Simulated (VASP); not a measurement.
# CaZn5 (P6/mmm) in VASP: a series of runs, part 2 of 2

VASP 6.6.1. Earlier steps stand in the parts before.

## Step 4: Single point, PBEsol (one atom moved)

Input file INCAR:

```
PREC = Accurate ; ENCUT = 520
EDIFF = 1E-6 ; ISMEAR = 0
SIGMA = 0.1 ; LREAL = False
LASPH = True ; NELM = 100
ALGO = Normal ; ISIF = 2
LWAVE = False ; LCHARG = True
GGA = PS ; LELF = True
LVHAR = True ; NBANDS = 44
```

Input file KPOINTS:

```
regular mesh
0
Gamma
  9 9 8
```

Input file POSCAR:

```
CaZn5
1.0
    5.3070165992      0.0000000000      0.0000000000
   -2.6535082996      4.5960111932      0.0000000000
    0.0000000000      0.0000000000      4.1944531300
Ca Zn
1 5
Direct
    0.0000000000      0.0000000000      0.0000000000
    0.5084793404      0.0000000000      0.5000000000
    0.5000000000      0.5000000000      0.5000000000
    0.0000000000      0.5000000000      0.5000000000
    0.3333333333      0.6666666667      0.0000000000
    0.6666666667      0.3333333333      0.0000000000
```

Potentials or basis: VASP PAW PBE potentials, release 64 (Ca_sv, Zn).

Started as:

```console
> cat potpaw_PBE.64/Ca_sv/POTCAR potpaw_PBE.64/Zn/POTCAR > POTCAR
> mpirun -np 1 vasp_std > vasp.out
```

OUTCAR:

```text
PREC = Accurate
   ENCUT = 520
   EDIFF = 1E-6
   ISMEAR = 0
   LREAL = False
   LASPH = True
   NELM = 100
   ISIF = 2
   GGA = PS

 ion  position               nearest neighbor table
   1  0.000  0.000  0.000-   5 3.06   6 3.06   5 3.06   6 3.06   6 3.06   5 3.06
   2  0.508  0.000  0.500-   6 2.60   6 2.60   5 2.60   5 2.60   3 2.63   4 2.63   3 2.68   4 2.68

   3  0.500  0.500  0.500-   5 2.60   6 2.60   5 2.60   6 2.60   2 2.63   4 2.65   4 2.65   2 2.68

   4  0.000  0.500  0.500-   5 2.60   6 2.60   5 2.60   6 2.60   2 2.63   3 2.65   3 2.65   2 2.68

   5  0.333  0.667  0.000-   4 2.60   4 2.60   3 2.60   3 2.60   2 2.60   2 2.60   1 3.06   1 3.06
                             1 3.06
   6  0.667  0.333  0.000-   4 2.60   4 2.60   3 2.60   3 2.60   2 2.60   2 2.60   1 3.06   1 3.06
                             1 3.06

  LATTYP: Found a hexagonal cell.
 ALAT       =     5.3070165992
 C/A-ratio  =     0.7903599040

  Lattice vectors:

 A1 = (   5.3070165992,   0.0000000000,   0.0000000000)
 A2 = (  -2.6535082996,   4.5960111932,   0.0000000000)
 A3 = (   0.0000000000,   0.0000000000,   4.1944531300)

Analysis of symmetry for initial positions (statically):
=====================================================================
 Subroutine PRICEL returns:
 Original cell was already a primitive cell.

 Routine SETGRP: Setting up the symmetry group for a
 hexagonal supercell.

 Subroutine GETGRP returns: Found  4 space group operations
 (whereof  4 operations were pure point group operations)
 out of a pool of 24 trial point group operations.

The static configuration has the point symmetry C_2v.

Analysis of symmetry for dynamics (positions and initial velocities):
=====================================================================
 Subroutine PRICEL returns:
 Original cell was already a primitive cell.

 Routine SETGRP: Setting up the symmetry group for a
 hexagonal supercell.

 Subroutine GETGRP returns: Found  4 space group operations
 (whereof  4 operations were pure point group operations)
 out of a pool of 24 trial point group operations.

The dynamic configuration has the point symmetry C_2v.

 Subroutine INISYM returns: Found  4 space group operations
 (whereof  4 operations are pure point group operations),
 and found     1 'primitive' translations

----------------------------------------------------------------------------------------

                                     Primitive cell

  volume of cell :     102.3074

  direct lattice vectors                    reciprocal lattice vectors
     5.307016599  0.000000000  0.000000000     0.188429786  0.108789987  0.000000000
    -2.653508300  4.596011193  0.000000000     0.000000000  0.217579975  0.000000000
     0.000000000  0.000000000  4.194453130     0.000000000  0.000000000  0.238410102

  length of vectors
     5.307016599  5.307016599  4.194453130     0.217579975  0.217579975  0.238410102

  position of ions in fractional coordinates (direct lattice)
     0.000000000  0.000000000  0.000000000
     0.508479340  0.000000000  0.500000000
     0.500000000  0.500000000  0.500000000
     0.000000000  0.500000000  0.500000000
     0.333333333  0.666666667  0.000000000
     0.666666667  0.333333333  0.000000000

[... 30 lines left out ...]
 Subroutine IBZKPT returns following result:
 ===========================================

 Found    125 irreducible k-points:

 Following reciprocal coordinates:
            Coordinates               Weight
  0.000000  0.000000  0.000000      1.000000
  0.111111  0.000000  0.000000      4.000000
  0.000000  0.111111  0.000000      2.000000
  0.222222  0.000000  0.000000      4.000000
  0.000000  0.222222  0.000000      2.000000
  0.333333  0.000000  0.000000      4.000000
[... 16 lines left out ...]
 -0.222222 -0.444444  0.000000      4.000000
  0.444444  0.333333  0.000000      4.000000
 [... further k-points ...]
   k-points           NKPTS =    125   k-points in BZ     NKDIM =    125   number of bands    NBANDS=     44
   number of dos      NEDOS =    301   number of ions     NIONS =      6
   total plane-waves  NPLWV =  51200
   dimension x,y,z NGX =    40 NGY =   40 NGZ =   32
   dimension x,y,z NGXF=    80 NGYF=   80 NGZF=   64
   ions per type =               1   5
   NGX,Y,Z   is equivalent  to a cutoff of  12.53, 12.53, 12.68 a.u.
   NGXF,Y,Z  is equivalent  to a cutoff of  25.06, 25.06, 25.37 a.u.
 SYSTEM =  unknown system
   PREC   = accura    normal or accurate (medium, high low for compatibility)
   ISTART =      0    job   : 0-new  1-cont  2-samecut
   ICHARG =      2    charge: 1-file 2-atom 10-const
   ISPIN  =      1    spin polarized calculation?
   LNONCOLLINEAR =      F non collinear calculations
   LSORBIT =      F    spin-orbit coupling
   LASPH  =      T    aspherical Exc in radial PAW
   ENCUT  =  520.0 eV  38.22 Ry    6.18 a.u.   9.87  9.87  7.80*2*pi/ulx,y,z
   NELM   =    100;   NELMIN=  2; NELMDL= -5     # of ELM steps
   EDIFF  = 0.1E-05   stopping-criterion for ELM
   LREAL  =      F    real-space projection
   EDIFFG = 0.1E-04   stopping-criterion for IOM
   NSW    =      0    number of steps for IOM
   IBRION =     -1    ionic relax: 0-MD 1-quasi-New 2-CG
   NFREE  =      0    steps in history (QN), initial steepest desc. (CG)
   ISIF   =      2    stress and relaxation
   ISYM   =      2    0-nonsym 1-usesym 2-fastsym
   POTIM  = 0.5000    time-step for ionic-motion
   TEBEG  =    0.0;   TEEND  =   0.0 temperature during run
   PSTRESS=    0.0 pullay stress
   NELECT =      70.0000    total number of electrons
   NUPDOWN=      -1.0000    fix difference up-down
   EMIN   =  10.00;   EMAX   =-10.00  energy-range for DOS
   EFERMI =   0.00;   METHOD = LEGACY
   ISMEAR =     0;   SIGMA  =   0.10  broadening in eV -4-tet -1-fermi 0-gaus
   EFERMI_NEDOS =   21; number of points for ismear=-14 and -15
   IALGO  =     38    algorithm
   IMIX   =      4    mixing-type and parameters
     AMIX     =   0.40;   BMIX     =  1.00
     AMIX_MAG =   1.60;   BMIX_MAG =  1.00
  volume/ion in A,a.u.               =      17.05       115.07
  Fermi-wavevector in a.u.,A,eV,Ry     =   1.442576  2.726072 28.314052  2.081024
  Thomas-Fermi vector in A             =   2.561080
   LORBIT       =      0    0 simple, 1 ext, 2 COOP (PROOUT), +10 PAW based schemes
   GGA     = PS    functional components
   LHFCALC =     F    Hartree Fock is set to
   AEXX    =    0.0000 exact exchange contribution
   IVDW    =     0    specifies the selected vdW correction
   LEPSILON=     F    determine dielectric tensor
   LRPA    =     F    only Hartree local field effects (RPA)
 non-spin polarized calculation
 Gauss-broadening in eV      SIGMA  =   0.10
  energy-cutoff  :      520.00
  volume of cell :      102.31
 maximum number of plane-waves:      2775
   NGX = 19   NGY = 19   NGZ = 15

 number of electron      69.9999990 magnetization

 Free energy of the ion-electron system (eV)
  ---------------------------------------------------
  ext. energy  EPLUGINS =         0.00000000
  ---------------------------------------------------
  free energy    TOTEN  =       -11.45165086 eV

  energy without entropy =      -11.43470799  energy(sigma->0) =      -11.44317943

 E-fermi :   2.9232     XC(G=0): -11.0826

 val. band max:        2.9083522230   @ k =   0.0000   0.4444   0.3750
 cond. band min:       2.9351325638   @ k =  -0.2222  -0.4444   0.2500
 fundamental gap:      0.0267803408
 Fermi energy:         2.9232097322

 k-point     1 :       0.0000    0.0000    0.0000
  band No.  band energies     occupation
      1     -37.6881      2.00000
      2     -18.8365      2.00000
      3     -18.8364      2.00000
      4     -18.7727      2.00000
      5      -6.8350      2.00000
      6      -5.3006      2.00000
[... 1117 lines left out ...]
     43       7.8199      0.00000
     44       7.9126      0.00000

 [... further k-points ...]
[... 5 lines left out ...]
  --------------------------------------------------------------------------------------
  -------------------------------------------------------------------------------------
  Total       -0.4691120     -0.4587671     -1.0522652      0.0000000      0.0000000      0.0000000
  in kB       -7.3464962     -7.1844913    -16.4789261      0.0000000      0.0000000      0.0000000
  external PRESSURE =     -10.3366379 kB  Pullay stress =       0.0000000 kB

 VOLUME and BASIS-vectors are now :
 -----------------------------------------------------------------------------
  energy-cutoff  :      520.00
  volume of cell :      102.31
      direct lattice vectors                 reciprocal lattice vectors
     5.307016599  0.000000000  0.000000000     0.188429786  0.108789987  0.000000000
    -2.653508300  4.596011193  0.000000000     0.000000000  0.217579975  0.000000000
     0.000000000  0.000000000  4.194453130     0.000000000  0.000000000  0.238410102

 POSITION                                       TOTAL-FORCE (eV/Angst)
 -----------------------------------------------------------------------------------
      0.00000      0.00000      0.00000         0.026800      0.000000      0.000000
      2.69851      0.00000      2.09723        -0.086105      0.000000      0.000000
      1.32675      2.29801      2.09723         0.034657     -0.030450      0.000000
     -1.32675      2.29801      2.09723         0.034657      0.030450      0.000000
     -0.00000      3.06401      0.00000        -0.005005      0.000775      0.000000
      2.65351      1.53200      0.00000        -0.005005     -0.000775      0.000000
 -----------------------------------------------------------------------------------
    total drift:                               -0.000336      0.000002      0.000000

  FREE ENERGIE OF THE ION-ELECTRON SYSTEM (eV)
  ---------------------------------------------------
  free  energy   TOTEN  =       -11.4516508561 eV

  energy  without entropy=      -11.4347079944  energy(sigma->0) =      -11.44317943
```

Wall time 6.1 min (1 thread of AMD EPYC 9R45 (Zen 5), shared host); peak memory 0.5 GiB.

Results:

```
Free energy            : -11.4517 eV
Pressure               : -1.0 GPa
Largest force          : 0.086 eV/Å
Band gap on the k mesh : none (metal or under the smearing width)
```

Forces on the atoms (eV/Å):
```
Ca   0.027  0.000  0.000
Zn  -0.086  0.000  0.000
Zn   0.035 -0.030  0.000
Zn   0.035  0.030  0.000
Zn  -0.005  0.001  0.000
Zn  -0.005 -0.001  0.000
```

Stress tensor (GPa, compression positive):
```
-0.73  0.00  0.00
 0.00 -0.72  0.00
 0.00  0.00 -1.65
```

Caveat: the PAW data sets were made with another functional, which shifts forces and pressure a little.

## Step 5: Single point, PBEsol (Zn replaced by Hg, lengths x 1.038, strained and moved within the space group)

Input file INCAR:

```
PREC = Accurate
ENCUT = 520
EDIFF = 1E-7
ISMEAR = 0
SIGMA = 0.1
LREAL = False
LASPH = True
NELM = 100
ALGO = Normal
ISIF = 2
LWAVE = False
LCHARG = False
GGA = PS
NBANDS = 44
```

KPOINTS is that of step 4.

Input file POSCAR:

```
CaHg5
1.0
    5.3523312289      0.0000000000      0.0000000000
   -2.6761656144      4.6352548137      0.0000000000
    0.0000000000      0.0000000000      4.6221772048
Ca Hg
1 5
Direct
    0.0000000000      0.0000000000      0.0000000000
    0.5000000000      0.0000000000      0.5000000000
    0.5000000000      0.5000000000      0.5000000000
    0.0000000000      0.5000000000      0.5000000000
    0.3333333333      0.6666666667      0.0000000000
    0.6666666667      0.3333333333      0.0000000000
```

Potentials or basis: VASP PAW PBE potentials, release 64 (Ca_sv, Hg).

Started as:

```console
> cat potpaw_PBE.64/Ca_sv/POTCAR potpaw_PBE.64/Hg/POTCAR > POTCAR
> mpirun -np 1 vasp_std > vasp.out
```

OUTCAR:

```text
PREC = Accurate
   ENCUT = 520
   EDIFF = 1E-7
   ISMEAR = 0
   LREAL = False
   LASPH = True
   NELM = 100
   ISIF = 2
   GGA = PS

 ion  position               nearest neighbor table
   1  0.000  0.000  0.000-   5 3.09   6 3.09   5 3.09   6 3.09   6 3.09   5 3.09
   2  0.500  0.000  0.500-   3 2.68   3 2.68   4 2.68   4 2.68   5 2.78   6 2.78   5 2.78   6 2.78

   3  0.500  0.500  0.500-   2 2.68   2 2.68   4 2.68   4 2.68   5 2.78   6 2.78   5 2.78   6 2.78

[... 1343 lines left out ...]
  -------------------------------------------------------------------------------------
  Total       20.7423309     20.7423309     21.7255511      0.0000000     -0.0000000     -0.0000000
  in kB      289.8043852    289.8043852    303.5415842      0.0000000     -0.0000000     -0.0000000
  external PRESSURE =     294.3834515 kB  Pullay stress =       0.0000000 kB

 VOLUME and BASIS-vectors are now :
 -----------------------------------------------------------------------------
  energy-cutoff  :      520.00
  volume of cell :      114.67
      direct lattice vectors                 reciprocal lattice vectors
     5.352331229  0.000000000  0.000000000     0.186834476  0.107868935  0.000000000
    -2.676165614  4.635254814  0.000000000     0.000000000  0.215737870  0.000000000
     0.000000000  0.000000000  4.622177205     0.000000000  0.000000000  0.216348261

 POSITION                                       TOTAL-FORCE (eV/Angst)
 -----------------------------------------------------------------------------------
      0.00000      0.00000      0.00000         0.000000      0.000000      0.000000
      2.67617      0.00000      2.31109         0.000000      0.000000      0.000000
      1.33808      2.31763      2.31109         0.000000      0.000000      0.000000
     -1.33808      2.31763      2.31109         0.000000      0.000000      0.000000
     -0.00000      3.09017      0.00000         0.000000     -0.000000     -0.000000
      2.67617      1.54508      0.00000        -0.000000      0.000000      0.000000
 -----------------------------------------------------------------------------------
    total drift:                               -0.000000     -0.000000     -0.000000

  FREE ENERGIE OF THE ION-ELECTRON SYSTEM (eV)
  ---------------------------------------------------
  free  energy   TOTEN  =        -3.5848956170 eV

  energy  without entropy=       -3.5750513650  energy(sigma->0) =       -3.57997349
```

stdout:

```text
POSCAR found type information on POSCAR CaHg
 POSCAR found :  2 types and       6 ions
 scaLAPACK will be used
 -----------------------------------------------------------------------------
|                                                                             |
|                                                                             |
|     You enforced a specific xc type in the INCAR file but a different       |
|     I HOPE YOU KNOW WHAT YOU ARE DOING!                                     |
|                                                                             |
 -----------------------------------------------------------------------------

 LDA part: xc-table for (Slater+PW92), standard interpolation
 POSCAR, INCAR and KPOINTS ok, starting setup
 FFT: planning ... GRIDC
 FFT: planning ... GRID_SOFT
 FFT: planning ... GRID
 WAVECAR not read
 entering main loop
```

Wall time 3.6 min (1 thread of AMD EPYC 9R45 (Zen 5), shared host); peak memory 0.35 GiB.

Results:

```
Free energy            : -3.5849 eV
Pressure               : 29.4 GPa
Band gap on the k mesh : none (metal or under the smearing width)
```

Stress tensor (GPa, compression positive):
```
28.98  0.00  0.00
 0.00 28.98  0.00
 0.00  0.00 30.35
```

Levels at points of the mesh, in eV from the Fermi level:
| k point | band 31 | band 32 | band 33 | band 34 | band 35 | band 36 | band 37 | band 38 | band 39 | band 40 |
| --- | --- | --- | --- | --- | --- | --- | --- | --- | --- | --- |
| (0.00, 0.00, 0.00) | -3.84 | -2.72 | -1.66 | -1.66 | -0.59 | -0.54 | -0.54 | 3.00 | 3.19 | 3.19 |
| (0.00, 0.00, 0.50) | -5.82 | -3.02 | -1.62 | -1.62 | -0.43 | -0.43 | -0.07 | 1.20 | 1.20 | 3.25 |

Caveat: so large a pressure means that the cell lies far from this level's equilibrium, or that cutoff or potentials fall short; the potentials were made for another functional, which shifts forces and pressure. The run has no spin-orbit coupling, so splittings on Hg are missing.

## Step 6: Overview

| potentials or basis | cell | gap on the mesh (eV) | pressure (GPa) |
| --- | --- | --- | --- |
| VASP PAW PBE potentials, release 64 (Ca_sv, Zn) | the database's cell and atoms | none | -1.0 |
| VASP PAW PBE potentials, release 64 (Ca_sv, Zn) | strained and moved within the space group | none | -5.0 |
| VASP PAW PBE potentials, release 64 (Ca_sv, Zn) | one atom moved | none | -1.0 |
| VASP PAW PBE potentials, release 64 (Ca_sv, Hg) | Zn replaced by Hg, lengths x 1.038, strained and moved within the space group | none | 29.4 |

Alike in all rows: task single point; level PBEsol; no spin polarisation; k mesh 9 × 9 × 8; cutoff (eV) 520; smearing gaussian 0.1 eV.

Caveats: the PAW data sets were made with another functional, which shifts forces and pressure a little (some runs); so large a pressure means that the cell lies far from this level's equilibrium, or that cutoff or potentials fall short (some runs); the potentials were made for another functional, which shifts forces and pressure (some runs).

Absolute energies hang on the potentials; compare differences alone.
